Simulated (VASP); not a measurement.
# Which magnetic order does YbAs take?

Aim: compare collinear orders of YbAs. The start is a cell from a database of measured crystal structures.

Main program and level: VASP 6.6.1; PBE, DFT+U (Yb f 6 eV), spin-polarised, from parallel moments; plane waves and PAW (Yb, As), in the first sound run; inputs show where later runs differ.

**1. Starting point**

The structure is cubic, space group Fm-3m (No. 225). Conventional cell: a = 5.698 Å, b = 5.698 Å, c = 5.698 Å, α = 90.00°, β = 90.00°, γ = 90.00°. Nearest to Yb lie 6 As at 2.85 Å. Nearest to As lie 6 Yb at 2.85 Å. Farther neighbours are not listed.

Coordinates:

```xyz
2
Lattice="0.0000 2.8490 2.8490 2.8490 0.0000 2.8490 2.8490 2.8490 0.0000" Properties=species:S:1:pos:R:3 pbc="T T T"
Yb    0.0000    0.0000    0.0000
As    2.8490    2.8490    2.8490
```

**2. Magnetic order, 2 atoms, start order ferro**

Each run starts from other signs of the moments at the same geometry and cutoff; gentle mixing helps it keep them. Any wave vector in a name is a fraction of the reciprocal vectors of the first cell as typed.

INCAR

```
SYSTEM = YbAs
PREC = Accurate
ENCUT = 420
EDIFF = 1E-06
NELM = 150
ISMEAR = -1
SIGMA = 0.05
LREAL = .FALSE.
ALGO = Normal
GGA = PE
NBANDS = 22
ISPIN = 2
MAGMOM = 1 0
LDAU = .TRUE.
LDAUTYPE = 2
LDAUL = 3 -1
LDAUU = 6 0
LDAUJ = 0 0
LDAUPRINT = 1
LASPH = .TRUE.
LMAXMIX = 6
AMIX = 0.2
BMIX = 1E-04
AMIX_MAG = 0.8
BMIX_MAG = 1E-04
LORBIT = 11
LWAVE = .FALSE.
LCHARG = .TRUE.
KPAR = 4
```

POSCAR

```
YbAs
1.0
    0.0000000000      2.8490000000      2.8490000000
    2.8490000000      0.0000000000      2.8490000000
    2.8490000000      2.8490000000      0.0000000000
Yb As
1 1
Direct
    0.0000000000      0.0000000000      0.0000000000
    0.5000000000      0.5000000000      0.5000000000
```

KPOINTS

```
Automatic mesh
0
Gamma
12 12 12
0 0 0
```

PAW data sets: Yb and As (PBE family, release 64).

On the command line:

```console
> mpirun -np 4 vasp_std
```

Log:

```text
[banner, memory and clock lines left out]
running    4 mpi-ranks, on    1 nodes
 distrk:  each k-point on    1 cores,    4 groups
 distr:  one band on    1 cores,    1 groups

 POSCAR found type information on POSCAR YbAs
 POSCAR found :  2 types and       2 ions
 LDA part: xc-table for (Slater+PW92), standard interpolation
 POSCAR, INCAR and KPOINTS ok, starting setup
 FFT: planning ... GRIDC
 FFT: planning ... GRID_SOFT
 FFT: planning ... GRID
 WAVECAR not read
 entering main loop
       N       E                     dE             d eps       ncg     rms          rms(c)
DAV:   1     0.148890116921E+03    0.14889E+03   -0.92183E+03  8996   0.746E+03
DAV:   2     0.110520594118E+02   -0.13784E+03   -0.13194E+03  8388   0.753E+02
DAV:   3    -0.595091526818E+01   -0.17003E+02   -0.16680E+02  8302   0.114E+02
DAV:   4    -0.896759832818E+01   -0.30167E+01   -0.30033E+01 12168   0.361E+01
DAV:   5    -0.918250662960E+01   -0.21491E+00   -0.21454E+00  9662   0.101E+01    0.282E+01
DAV:   6    -0.921755862538E+01   -0.35052E-01   -0.87197E-01  9542   0.510E+01    0.228E+01
DAV:   7    -0.925588725120E+01   -0.38329E-01   -0.46572E-01  9240   0.498E+01    0.175E+01
DAV:   8    -0.917684028667E+01    0.79047E-01   -0.67035E-01  9084   0.434E+01    0.532E+00
DAV:   9    -0.918374701868E+01   -0.69067E-02   -0.76676E-02 11286   0.760E+00    0.271E+00
DAV:  10    -0.917584803224E+01    0.78990E-02   -0.39023E-02 10496   0.716E+00    0.104E+00
DAV:  11    -0.917665012114E+01   -0.80209E-03   -0.54488E-03 11364   0.232E+00    0.512E-01
DAV:  12    -0.917685638431E+01   -0.20626E-03   -0.60990E-04 12102   0.961E-01    0.340E-01
DAV:  13    -0.917693817705E+01   -0.81793E-04   -0.11948E-04 11984   0.758E-01    0.210E-01
DAV:  14    -0.917698564571E+01   -0.47469E-04   -0.86651E-05 11154   0.690E-01    0.521E-02
DAV:  15    -0.917699033614E+01   -0.46904E-05   -0.26000E-05 12210   0.171E-01    0.259E-02
DAV:  16    -0.917699099664E+01   -0.66050E-06   -0.39061E-06  8020   0.519E-02
   1 F= -.91769910E+01 E0= -.91679685E+01  d E =-.180451E-01  mag=     0.0002
```

Run time: 47 s. Hardware: 4 MPI ranks of Intel Xeon Platinum 8259CL at 2.50GHz (Skylake/Cascade Lake), shared host; peak memory 0.97 GiB.

The logs omit lines about the potential files and the build; timing stands in the text.

From OUTCAR (step 2):

```text
ion  position               nearest neighbor table
   1  0.000  0.000  0.000-   2 2.85   2 2.85   2 2.85   2 2.85   2 2.85   2 2.85
   2  0.500  0.500  0.500-   1 2.85   1 2.85   1 2.85   1 2.85   1 2.85   1 2.85

  LATTYP: Found a face centered cubic cell.
 ALAT       =     5.6980000000

 Subroutine GETGRP returns: Found 48 space group operations
 (whereof 48 operations were pure point group operations)

The static configuration has the point symmetry O_h .

 Found     72 irreducible k-points:

   k-points           NKPTS =     72   k-points in BZ     NKDIM =     72   number of bands    NBANDS=     22

   dimension x,y,z NGX =    28 NGY =   28 NGZ =   28
   dimension x,y,z NGXF=    56 NGYF=   56 NGZF=   56

   ENCUT  =  420.0 eV  30.87 Ry    5.56 a.u.   6.73  6.73  6.73*2*pi/ulx,y,z

   NELECT =      29.0000    total number of electrons

 k-points in reciprocal lattice and weights: Automatic mesh
   0.00000000  0.00000000  0.00000000       0.001
   0.08333333  0.00000000  0.00000000       0.005
   0.16666667  0.00000000  0.00000000       0.005
   0.25000000  0.00000000  0.00000000       0.005
   0.33333333  0.00000000  0.00000000       0.005
   0.41666667  0.00000000  0.00000000       0.005
   0.50000000  0.00000000  0.00000000       0.002
   0.08333333  0.08333333  0.00000000       0.003
   0.16666667  0.08333333  0.00000000       0.014
[...]
-0.33333333  0.50000000  0.16666667       0.007
  -0.25000000  0.50000000  0.25000000       0.003

atom =   1  type =  1  l = 3

 onsite density matrix

spin component  1

  0.9706  0.0000 -0.0110  0.0000  0.0000 -0.0000 -0.0000
  0.0000  0.9906  0.0000  0.0000 -0.0000  0.0000 -0.0000
 -0.0110  0.0000  0.9762 -0.0000 -0.0000 -0.0000  0.0000
  0.0000  0.0000 -0.0000  0.9620 -0.0000 -0.0000 -0.0000
  0.0000 -0.0000 -0.0000 -0.0000  0.9762 -0.0000  0.0110
 -0.0000  0.0000 -0.0000 -0.0000 -0.0000  0.9847 -0.0000
 -0.0000 -0.0000  0.0000 -0.0000  0.0110 -0.0000  0.9706

spin component  2

  0.9705  0.0000 -0.0111  0.0000  0.0000  0.0000 -0.0000
  0.0000  0.9907  0.0000  0.0000 -0.0000 -0.0000 -0.0000
 -0.0111  0.0000  0.9762 -0.0000 -0.0000 -0.0000  0.0000
  0.0000  0.0000 -0.0000  0.9619 -0.0000 -0.0000 -0.0000
  0.0000 -0.0000 -0.0000 -0.0000  0.9762 -0.0000  0.0111
  0.0000 -0.0000 -0.0000 -0.0000 -0.0000  0.9848 -0.0000
 -0.0000 -0.0000  0.0000 -0.0000  0.0111 -0.0000  0.9705

 occupancies and eigenvectors

  o =  0.9619  v =  0.0000  0.0000  0.0000  0.0000  0.0000  0.0000  0.0000 -0.0044 -0.0000 -0.0034  0.9000  0.2669  0.0000 -0.3446      0.0000  0.0000  0.0000  0.0000  0.0000  0.0000  0.0000  0.0000  0.0000  0.0000  0.0000  0.0000  0.0000  0.0000
  o =  0.9619  v =  0.0000  0.0000  0.0000  0.0000  0.0000  0.0000  0.0000  0.7906 -0.0000  0.6124  0.0055  0.0008  0.0000 -0.0010      0.0000  0.0000  0.0000  0.0000  0.0000  0.0000  0.0000  0.0000  0.0000  0.0000  0.0000  0.0000  0.0000  0.0000
  o =  0.9619  v =  0.0000  0.0000  0.0000  0.0000  0.0000  0.0000  0.0000 -0.0010  0.0000 -0.0008  0.4359 -0.5511 -0.0000  0.7115      0.0000  0.0000  0.0000  0.0000  0.0000  0.0000  0.0000  0.0000  0.0000  0.0000  0.0000  0.0000  0.0000  0.0000
  o =  0.9620  v =  0.0000 -0.0000  0.0000 -0.9997 -0.0156 -0.0000  0.0201  0.0000  0.0000  0.0000  0.0000  0.0000  0.0000  0.0000      0.0000  0.0000  0.0000  0.0000  0.0000  0.0000  0.0000  0.0000  0.0000  0.0000  0.0000  0.0000  0.0000  0.0000
  o =  0.9620  v =  0.0006  0.0000  0.0005  0.0255 -0.6122 -0.0000  0.7903  0.0000  0.0000  0.0000  0.0000  0.0000  0.0000  0.0000      0.0000  0.0000  0.0000  0.0000  0.0000  0.0000  0.0000  0.0000  0.0000  0.0000  0.0000  0.0000  0.0000  0.0000
  o =  0.9620  v =  0.7906  0.0000  0.6124 -0.0000  0.0005  0.0000 -0.0006  0.0000  0.0000  0.0000  0.0000  0.0000  0.0000  0.0000      0.0000  0.0000  0.0000  0.0000  0.0000  0.0000  0.0000  0.0000  0.0000  0.0000  0.0000  0.0000  0.0000  0.0000
  o =  0.9847  v =  0.0120 -0.0000 -0.0155 -0.0000 -0.2676 -0.9408 -0.2073  0.0000  0.0000  0.0000  0.0000  0.0000  0.0000  0.0000      0.0000  0.0000  0.0000  0.0000  0.0000  0.0000  0.0000  0.0000  0.0000  0.0000  0.0000  0.0000  0.0000  0.0000
  o =  0.9847  v = -0.0077  0.0000  0.0099  0.0000  0.7437 -0.3388  0.5761  0.0000  0.0000  0.0000  0.0000  0.0000  0.0000  0.0000      0.0000  0.0000  0.0000  0.0000  0.0000  0.0000  0.0000  0.0000  0.0000  0.0000  0.0000  0.0000  0.0000  0.0000
  o =  0.9847  v =  0.6122 -0.0000 -0.7904  0.0000  0.0146  0.0141  0.0113  0.0000  0.0000  0.0000  0.0000  0.0000  0.0000  0.0000      0.0000  0.0000  0.0000  0.0000  0.0000  0.0000  0.0000  0.0000  0.0000  0.0000  0.0000  0.0000  0.0000  0.0000
  o =  0.9848  v =  0.0000  0.0000  0.0000  0.0000  0.0000  0.0000  0.0000  0.0014  0.0000 -0.0018  0.0000  0.4131 -0.8526  0.3200      0.0000  0.0000  0.0000  0.0000  0.0000  0.0000  0.0000  0.0000  0.0000  0.0000  0.0000  0.0000  0.0000  0.0000
  o =  0.9848  v =  0.0000  0.0000  0.0000  0.0000  0.0000  0.0000  0.0000 -0.6124 -0.0000  0.7906 -0.0000  0.0020 -0.0010  0.0016      0.0000  0.0000  0.0000  0.0000  0.0000  0.0000  0.0000  0.0000  0.0000  0.0000  0.0000  0.0000  0.0000  0.0000
  o =  0.9848  v =  0.0000  0.0000  0.0000  0.0000  0.0000  0.0000  0.0000  0.0010 -0.0000 -0.0013  0.0000  0.6740  0.5226  0.5221      0.0000  0.0000  0.0000  0.0000  0.0000  0.0000  0.0000  0.0000  0.0000  0.0000  0.0000  0.0000  0.0000  0.0000
  o =  0.9906  v =  0.0000  1.0000 -0.0000 -0.0000  0.0000  0.0000 -0.0000  0.0000  0.0000  0.0000  0.0000  0.0000  0.0000  0.0000      0.0000  0.0000  0.0000  0.0000  0.0000  0.0000  0.0000  0.0000  0.0000  0.0000  0.0000  0.0000  0.0000  0.0000
  o =  0.9907  v =  0.0000  0.0000  0.0000  0.0000  0.0000  0.0000  0.0000 -0.0000  1.0000  0.0000  0.0000  0.0000  0.0000  0.0000      0.0000  0.0000  0.0000  0.0000  0.0000  0.0000  0.0000  0.0000  0.0000  0.0000  0.0000  0.0000  0.0000  0.0000

 average (electrostatic) potential at core
       1 -32.3223       2 -50.6163

 E-fermi :   2.5238

 spin component 1
 k-point     1 :       0.0000    0.0000    0.0000
  band No.  band energies     occupation
    ...
      8       1.4681      1.00000
      9       1.5966      1.00000
     10       1.6832      1.00000
     11       1.6832      1.00000
     12       1.6832      1.00000
     13       4.1711      0.00000
     14       4.1711      0.00000
     15       4.1711      0.00000
     16       5.9391      0.00000
     17       5.9391      0.00000
    ...

 k-point     2 :       0.0833    0.0000    0.0000
  band No.  band energies     occupation
    ...
      8       1.4699      1.00000
      9       1.5989      1.00000
     10       1.6780      1.00000
     11       1.6780      1.00000
     12       1.6834      1.00000
     13       3.5167      0.00000
     14       3.8523      0.00000
     15       3.8523      0.00000
     16       6.0849      0.00000
     17       6.1151      0.00000
    ...

 k-point     3 :       0.1667    0.0000    0.0000
  band No.  band energies     occupation
    ...
      8       1.4762      1.00000
      9       1.6055      1.00000
     10       1.6647      1.00000
     11       1.6647      1.00000
     12       1.6839      1.00000
     13       2.5331      0.45359
     14       3.2517      0.00000
     15       3.2517      0.00000
     16       6.1732      0.00000
     17       6.5117      0.00000
    ...

 k-point     4 :       0.2500    0.0000    0.0000
  band No.  band energies     occupation
    ...
      9       1.6151      1.00000
     10       1.6479      1.00000
     11       1.6479      1.00000
     12       1.6846      1.00000
     13       1.9992      0.99997
     14       2.6789      0.04307
     15       2.6789      0.04307
     16       6.3233      0.00000
     17       7.0878      0.00000
     18       7.0878      0.00000
    ...

 k-point     5 :       0.3333    0.0000    0.0000
  band No.  band energies     occupation
    ...
     11       1.6327      1.00000
     12       1.6854      1.00000
     13       1.8322      1.00000
     14       2.2237      0.99753
     15       2.2237      0.99753
     16       6.6439      0.00000
     17       7.8269      0.00000
     18       7.8269      0.00000
     19      10.4014      0.00000
     20      10.9047      0.00000
    ...

 k-point     6 :       0.4167    0.0000    0.0000
  band No.  band energies     occupation
    ...
     11       1.6331      1.00000
     12       1.6859      1.00000
     13       1.7743      1.00000
     14       1.9078      1.00000
     15       1.9078      1.00000
     16       7.1352      0.00000
     17       8.6383      0.00000
     18       8.6383      0.00000
     19       9.5305      0.00000
     20      11.4677      0.00000
    ...

  Total        1.6096722      1.6096722      1.6096722     -0.0000000      0.0000000      0.0000000
  in kB       55.7623002     55.7623002     55.7623002     -0.0000000      0.0000000      0.0000000
  external PRESSURE =      55.7623002 kB  Pullay stress =       0.0000000 kB

  energy-cutoff  :      420.00
  volume of cell :       46.25
      direct lattice vectors                 reciprocal lattice vectors
     0.000000000  2.849000000  2.849000000    -0.175500176  0.175500176  0.175500176
     2.849000000  0.000000000  2.849000000     0.175500176 -0.175500176  0.175500176
     2.849000000  2.849000000  0.000000000     0.175500176  0.175500176 -0.175500176

 POSITION                                       TOTAL-FORCE (eV/Angst)
 -----------------------------------------------------------------------------------
      0.00000      0.00000      0.00000         0.000000      0.000000      0.000000
      2.84900      2.84900      2.84900         0.000000      0.000000     -0.000000
 -----------------------------------------------------------------------------------
    total drift:                               -0.000000     -0.000000     -0.000000

  FREE ENERGIE OF THE ION-ELECTRON SYSTEM (eV)
  ---------------------------------------------------
  free  energy   TOTEN  =        -9.1769909966 eV

  energy  without entropy=       -9.1589459362  energy(sigma->0) =       -9.16796847

 total charge
# of ion       s       p       d       f       tot
--------------------------------------------------
    1        2.133   6.079   0.448  13.652  22.311
    2        1.230   1.613   0.014   0.000   2.857
--------------------------------------------------
tot          3.362   7.692   0.462  13.652  25.169

 magnetization (x)
# of ion       s       p       d       f       tot
--------------------------------------------------
    1        0.000   0.000   0.000   0.000   0.000
    2        0.000   0.000   0.000   0.000   0.000
--------------------------------------------------
tot          0.000   0.000   0.000   0.000   0.000

[... 6 further parts left out ...]
```

DFT+U on an f shell has many metastable occupations, and no search among them was made.

This step gave:

```yaml
electronic_cycles: 16
electrons: 29
free_energy_toten: -9.177 eV
energy_at_zero_smearing: -9.168 eV
fermi_energy: 2.524 eV
metallic: yes
```

The spin moment in the PAW sphere vanishes on all atoms.

Valence density in the ac plane of the conventional cell at fractional y = 0.000, with atoms of Yb and As within 0.2 Å of it. It is the smooth field of the valence electrons, not physical close to the nuclei.

Ten steps, logarithmic in the rise over the least value, from '0' (0 e/Å³) to '9' (21 e/Å³), each cell a mean:
```
9852223212322379
7632223333222257
4321122232221123
2211112222211122
2221112222111222
3322123554212223
2332236887422232
0232247998522331
1232237998522232
3322225776322233
3222112343211222
2221112222111122
2211122222211122
5421222333221235
8742223223322368
9852233102322479
```
Columns run along a (5.7 Å), rows up along c (5.7 Å), edges of the conventional cell, whose origin can differ from the input's. Atoms in or near the plane, at fractional coordinates: Yb at (0.00, 0.00), Yb at (0.50, 0.50), As at (0.50, 0.00), As at (0.00, 0.50).

The largest moment at the end is 0.00 μB, and the moments of the cell sum to 0.00 μB.

(Part 1 of 3 ends here.)

[Lines on the potential files, build, host, timing and source positions are cut from VASP's logs without a mark.]

[Logs are printed without paths, hosts, clocks, repeated set-up lines and the standing remarks that a program may print on its own settings, such as how far it seeks lower states.]

[Hosts, paths, dates, database ids (printed as entryN), source tags and the programs' standing remarks are cut or masked in the printed files.]

[Runs that stopped without an error message from VASP are left out.]

[In band tables of VASP the shares of atoms and orbitals are scaled to a sum of 1 inside the atoms' spheres.]
